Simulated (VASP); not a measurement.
# YTe (I4/mmm) in VASP: a series of runs, part 3 of 3

VASP 6.6.1. Earlier steps stand in the parts before.

## Step 6: Single point, PBEsol (strain +0.030 along x and y, +0.000 along z)

Contents of INCAR:

```
SYSTEM = YTe
PREC = Accurate
ENCUT = 520
EDIFF = 1E-6
ISMEAR = 0
SIGMA = 0.15
LREAL = .FALSE.
LASPH = .TRUE.
NELM = 60
ALGO = Normal
ISIF = 2
LWAVE = .FALSE.
LCHARG = .FALSE.
GGA = PS
NBANDS = 16
```

Contents of KPOINTS:

```
Automatic mesh
0
G
  14 14 14
  0 0 0
```

Contents of POSCAR:

```
YTe
1.0
    0.0000000000      3.1389250000      3.0475000000
    3.1389250000      0.0000000000      3.0475000000
    3.1389250000      3.1389250000      0.0000000000
Y Te
1 1
Direct
    0.0000000000      0.0000000000      0.0000000000
    0.5000000000      0.5000000000      0.5000000000
```

Potentials or basis: VASP PAW PBE potentials, release 64 (Y_sv, Te).

The run is started by

```console
$ cat potpaw_PBE.64/Y_sv/POTCAR potpaw_PBE.64/Te/POTCAR > POTCAR
$ mpirun -np 1 vasp_std > vasp.out
```

OUTCAR:

```text
SYSTEM = YTe
   PREC = Accurate
   ENCUT = 520
   EDIFF = 1E-6
   ISMEAR = 0
   LREAL = .FALSE.
   LASPH = .TRUE.
   NELM = 60
   ISIF = 2
   GGA = PS

 ion  position               nearest neighbor table
   1  0.000  0.000  0.000-   2 3.05   2 3.05   2 3.14   2 3.14   2 3.14   2 3.14
   2  0.500  0.500  0.500-   1 3.05   1 3.05   1 3.14   1 3.14   1 3.14   1 3.14

  LATTYP: Found a body centered tetragonal cell.
 ALAT       =     4.4391103063
 C/A-ratio  =     1.3730228761

  Lattice vectors:

 A1 = (   0.0000000000,  -3.1389250000,  -3.0475000000)
 A2 = (   0.0000000000,   3.1389250000,  -3.0475000000)
 A3 = (   3.1389250000,   0.0000000000,   3.0475000000)

Analysis of symmetry for initial positions (statically):
=====================================================================
 Subroutine PRICEL returns:
 Original cell was already a primitive cell.

 Routine SETGRP: Setting up the symmetry group for a
 body centered tetragonal supercell.

 Subroutine GETGRP returns: Found 16 space group operations
 (whereof 16 operations were pure point group operations)
 out of a pool of 16 trial point group operations.

The static configuration has the point symmetry D_4h.

Analysis of symmetry for dynamics (positions and initial velocities):
=====================================================================
 Subroutine PRICEL returns:
 Original cell was already a primitive cell.

 Routine SETGRP: Setting up the symmetry group for a
 body centered tetragonal supercell.

 Subroutine GETGRP returns: Found 16 space group operations
 (whereof 16 operations were pure point group operations)
 out of a pool of 16 trial point group operations.

The dynamic configuration has the point symmetry D_4h.

 Subroutine INISYM returns: Found 16 space group operations
 (whereof 16 operations are pure point group operations),
 and found     1 'primitive' translations

----------------------------------------------------------------------------------------

                                     Primitive cell

  volume of cell :      60.0531

  direct lattice vectors                    reciprocal lattice vectors
     0.000000000  3.138925000  3.047500000    -0.159290203  0.159290203  0.164068909
     3.138925000  0.000000000  3.047500000     0.159290203 -0.159290203  0.164068909
     3.138925000  3.138925000  0.000000000     0.159290203  0.159290203 -0.164068909

  length of vectors
     4.374940732  4.374940732  4.439110306     0.278685027  0.278685027  0.278685027

  position of ions in fractional coordinates (direct lattice)
     0.000000000  0.000000000  0.000000000
     0.500000000  0.500000000  0.500000000

  ion indices of the primitive-cell ions
   primitive index   ion index
                 1           1
                 2           2

----------------------------------------------------------------------------------------

 KPOINTS: Automatic mesh

Automatic generation of k-mesh.
 Grid dimensions read from file:
 generate k-points for:   14   14   14

 Generating k-lattice:

  Cartesian coordinates                     Fractional coordinates (reciprocal lattice)
    -0.011377872  0.011377872  0.011719208     0.071428571  0.000000000  0.000000000
     0.011377872 -0.011377872  0.011719208     0.000000000  0.071428571  0.000000000
     0.011377872  0.011377872 -0.011719208     0.000000000  0.000000000  0.071428571

  Length of vectors
     0.019906073  0.019906073  0.019906073

  Shift w.r.t. Gamma in fractional coordinates (k-lattice)
     0.000000000  0.000000000  0.000000000

 Subroutine IBZKPT returns following result:
 ===========================================

 Found    244 irreducible k-points:

 Following reciprocal coordinates:
            Coordinates               Weight
  0.000000  0.000000  0.000000      1.000000
  0.071429  0.000000  0.000000      8.000000
  0.142857  0.000000  0.000000      8.000000
  0.214286  0.000000  0.000000      8.000000
  0.285714  0.000000  0.000000      8.000000
  0.357143  0.000000  0.000000      8.000000
[... 16 lines left out ...]
  0.214286  0.142857  0.000000      8.000000
  0.285714  0.142857  0.000000      8.000000
 [... further k-points ...]
   k-points           NKPTS =    244   k-points in BZ     NKDIM =    244   number of bands    NBANDS=     16
   number of dos      NEDOS =    301   number of ions     NIONS =      2
   total plane-waves  NPLWV =  46656
   dimension x,y,z NGX =    36 NGY =   36 NGZ =   36
   dimension x,y,z NGXF=    72 NGYF=   72 NGZF=   72
   ions per type =               1   1
   NGX,Y,Z   is equivalent  to a cutoff of  13.68, 13.68, 13.48 a.u.
   NGXF,Y,Z  is equivalent  to a cutoff of  27.36, 27.36, 26.96 a.u.
 SYSTEM =  YTe
   PREC   = accura    normal or accurate (medium, high low for compatibility)
   ISTART =      0    job   : 0-new  1-cont  2-samecut
   ICHARG =      2    charge: 1-file 2-atom 10-const
   ISPIN  =      1    spin polarized calculation?
   LNONCOLLINEAR =      F non collinear calculations
   LSORBIT =      F    spin-orbit coupling
   LASPH  =      T    aspherical Exc in radial PAW
   ENCUT  =  520.0 eV  38.22 Ry    6.18 a.u.   8.13  8.13  8.25*2*pi/ulx,y,z
   NELM   =     60;   NELMIN=  2; NELMDL= -5     # of ELM steps
   EDIFF  = 0.1E-05   stopping-criterion for ELM
   LREAL  =      F    real-space projection
   EDIFFG = 0.1E-04   stopping-criterion for IOM
   NSW    =      0    number of steps for IOM
   IBRION =     -1    ionic relax: 0-MD 1-quasi-New 2-CG
   NFREE  =      0    steps in history (QN), initial steepest desc. (CG)
   ISIF   =      2    stress and relaxation
   ISYM   =      2    0-nonsym 1-usesym 2-fastsym
   POTIM  = 0.5000    time-step for ionic-motion
   TEBEG  =    0.0;   TEEND  =   0.0 temperature during run
   PSTRESS=    0.0 pullay stress
   NELECT =      17.0000    total number of electrons
   NUPDOWN=      -1.0000    fix difference up-down
   EMIN   =  10.00;   EMAX   =-10.00  energy-range for DOS
   EFERMI =   0.00;   METHOD = LEGACY
   ISMEAR =     0;   SIGMA  =   0.15  broadening in eV -4-tet -1-fermi 0-gaus
   EFERMI_NEDOS =   21; number of points for ismear=-14 and -15
   IALGO  =     38    algorithm
   IMIX   =      4    mixing-type and parameters
     AMIX     =   0.40;   BMIX     =  1.00
     AMIX_MAG =   1.60;   BMIX_MAG =  1.00
  volume/ion in A,a.u.               =      30.03       202.63
  Fermi-wavevector in a.u.,A,eV,Ry     =   1.074928  2.031319 15.721119  1.155470
  Thomas-Fermi vector in A             =   2.210770
   LORBIT       =      0    0 simple, 1 ext, 2 COOP (PROOUT), +10 PAW based schemes
   GGA     = PS    functional components
   LHFCALC =     F    Hartree Fock is set to
   AEXX    =    0.0000 exact exchange contribution
   IVDW    =     0    specifies the selected vdW correction
   LEPSILON=     F    determine dielectric tensor
   LRPA    =     F    only Hartree local field effects (RPA)
 non-spin polarized calculation
 Gauss-broadening in eV      SIGMA  =   0.15
  energy-cutoff  :      520.00
  volume of cell :       60.05
 maximum number of plane-waves:      1634
 NGX is ok and might be reduce to    36
   NGX = 17   NGY = 17   NGZ = 17

 number of electron      17.0000000 magnetization

 Free energy of the ion-electron system (eV)
  ---------------------------------------------------
  ext. energy  EPLUGINS =         0.00000000
  ---------------------------------------------------
  free energy    TOTEN  =       -13.03419206 eV

  energy without entropy =      -13.01931832  energy(sigma->0) =      -13.02675519

 E-fermi :   6.3958     XC(G=0):  -9.7852

 val. band max:        6.3933023274   @ k =   0.3571   0.2143   0.1429
 cond. band min:       6.3985269354   @ k =   0.2857   0.0714   0.0000
 fundamental gap:      0.0052246080
 Fermi energy:         6.3957736984

 k-point     1 :       0.0000    0.0000    0.0000
  band No.  band energies     occupation
      1     -37.4712      2.00000
      2     -17.4699      2.00000
      3     -17.4699      2.00000
      4     -17.4683      2.00000
      5      -6.6709      2.00000
      6       4.1316      2.00000
[... 8 lines left out ...]
     15      11.5994      0.00000
     16      16.0312      0.00000
[... 419 lines left out ...]
 k-point    24 :       0.2857    0.1429    0.0000
  band No.  band energies     occupation
      1     -37.4682      2.00000
      2     -17.5228      2.00000
      3     -17.4825      2.00000
      4     -17.4769      2.00000
      5      -6.1562      2.00000
      6       1.5648      2.00000
[... 8 lines left out ...]
     15      12.5217      0.00000
     16      12.9769      0.00000

 [... further k-points ...]

------------------------ aborting loop because EDIFF is reached ----------------------------------------

  FORCE on cell =-STRESS in cart. coord.  units (eV):
  Direction    XX          YY          ZZ          XY          YZ          ZX
  --------------------------------------------------------------------------------------
  -------------------------------------------------------------------------------------
  Total       -1.8684578     -1.8684578     -0.4824367      0.0000000      0.0000000     -0.0000000
  in kB      -49.8492098    -49.8492098    -12.8710905      0.0000000      0.0000000     -0.0000000
  external PRESSURE =     -37.5231701 kB  Pullay stress =       0.0000000 kB

 VOLUME and BASIS-vectors are now :
 -----------------------------------------------------------------------------
  energy-cutoff  :      520.00
  volume of cell :       60.05
      direct lattice vectors                 reciprocal lattice vectors
     0.000000000  3.138925000  3.047500000    -0.159290203  0.159290203  0.164068909
     3.138925000  0.000000000  3.047500000     0.159290203 -0.159290203  0.164068909
     3.138925000  3.138925000  0.000000000     0.159290203  0.159290203 -0.164068909

 POSITION                                       TOTAL-FORCE (eV/Angst)
 -----------------------------------------------------------------------------------
      0.00000      0.00000      0.00000         0.000000      0.000000      0.000000
      3.13892      3.13892      3.04750         0.000000      0.000000     -0.000000
 -----------------------------------------------------------------------------------
    total drift:                                0.000000      0.000000      0.000000

  FREE ENERGIE OF THE ION-ELECTRON SYSTEM (eV)
  ---------------------------------------------------
  free  energy   TOTEN  =       -13.0341920616 eV

  energy  without entropy=      -13.0193183150  energy(sigma->0) =      -13.02675519
```

OSZICAR:

```text
N       E                     dE             d eps       ncg     rms          rms(c)
DAV:   1     0.549303059727E+02    0.54930E+02   -0.74810E+03  7816   0.931E+02
DAV:   2    -0.103408994702E+02   -0.65271E+02   -0.62072E+02 10584   0.190E+02
DAV:   3    -0.134951726954E+02   -0.31543E+01   -0.31302E+01 11024   0.313E+01
DAV:   4    -0.135927590198E+02   -0.97586E-01   -0.97546E-01 10496   0.548E+00
DAV:   5    -0.135942232782E+02   -0.14643E-02   -0.14642E-02 10880   0.610E-01    0.206E+01
DAV:   6    -0.131062162136E+02    0.48801E+00   -0.64181E-01  9032   0.436E+00    0.150E+01
DAV:   7    -0.130521320265E+02    0.54084E-01   -0.46592E-01 10720   0.370E+00    0.345E+00
DAV:   8    -0.130351629299E+02    0.16969E-01   -0.11518E-01  8560   0.197E+00    0.335E-01
DAV:   9    -0.130343849671E+02    0.77796E-03   -0.55178E-03  9408   0.482E-01    0.238E-01
DAV:  10    -0.130342015913E+02    0.18338E-03   -0.60433E-04 10008   0.136E-01    0.178E-01
DAV:  11    -0.130341923561E+02    0.92351E-05   -0.84001E-05  9312   0.685E-02    0.605E-02
DAV:  12    -0.130341922366E+02    0.11955E-06   -0.11843E-05 10136   0.232E-02    0.454E-02
DAV:  13    -0.130341920616E+02    0.17498E-06   -0.46159E-06 11472   0.130E-02
   1 F= -.13034192E+02 E0= -.13026755E+02  d E =-.148737E-01
```

stdout:

```text
POSCAR found type information on POSCAR Y Te
 POSCAR found :  2 types and       2 ions
 scaLAPACK will be used
 -----------------------------------------------------------------------------
|                                                                             |
|                                                                             |
|     You enforced a specific xc type in the INCAR file but a different       |
|     I HOPE YOU KNOW WHAT YOU ARE DOING!                                     |
|                                                                             |
 -----------------------------------------------------------------------------

 LDA part: xc-table for (Slater+PW92), standard interpolation
 POSCAR, INCAR and KPOINTS ok, starting setup
 FFT: planning ... GRIDC
 FFT: planning ... GRID_SOFT
 FFT: planning ... GRID
 WAVECAR not read
 entering main loop
```

Run time: 85 s. Hardware: 1 thread of Intel Xeon 6975P-C (Granite Rapids), shared host; peak memory 0.42 GiB.

What came out:

```yaml
Free_energy: -13.0342 eV
Pressure: -3.8 GPa
Band_gap_on_the_k_mesh: zero (an odd number of electrons rules out a gap without spin polarisation)
```

Caveat: the cell differs from its parent crystal (strain +0.030 along x and y, +0.000 along z); the cell stands under tension; the PAW data sets were made with another functional, which shifts forces and pressure a little; spin-orbit coupling is left out, which moves the levels of the heavy elements.

## Step 7: Overview

| cell | gap on the mesh (eV) | pressure (GPa) |
| --- | --- | --- |
| a = 4.279, b = 4.279, c = 4.374 Å, angles 59.3, 59.3, 61.5°, 2 atoms | none | 0.1 |
| a = 4.310, b = 4.310, c = 4.374 Å, angles 59.5, 59.5, 61.0°, 2 atoms | none | -1.2 |
| a = 4.312, b = 4.312, c = 4.439 Å, angles 59.0, 59.0, 62.0°, 2 atoms | none | -1.6 |
| a = 4.343, b = 4.343, c = 4.439 Å, angles 59.3, 59.3, 61.5°, 2 atoms | none | -2.8 |
| a = 4.375, b = 4.375, c = 4.439 Å, angles 59.5, 59.5, 61.0°, 2 atoms | none | -3.8 |

Alike in all rows: task single point; level PBEsol; potentials or basis VASP PAW PBE potentials, release 64 (Y_sv, Te); no spin polarisation; k mesh 14 × 14 × 14; cutoff (eV) 520; smearing gaussian 0.15 eV.

Caveats: the PAW data sets were made with another functional, which shifts forces and pressure a little; spin-orbit coupling is left out, which moves the levels of the heavy elements; the cell stands under tension (at least some runs).

Absolute energies hang on the potentials; compare differences alone.
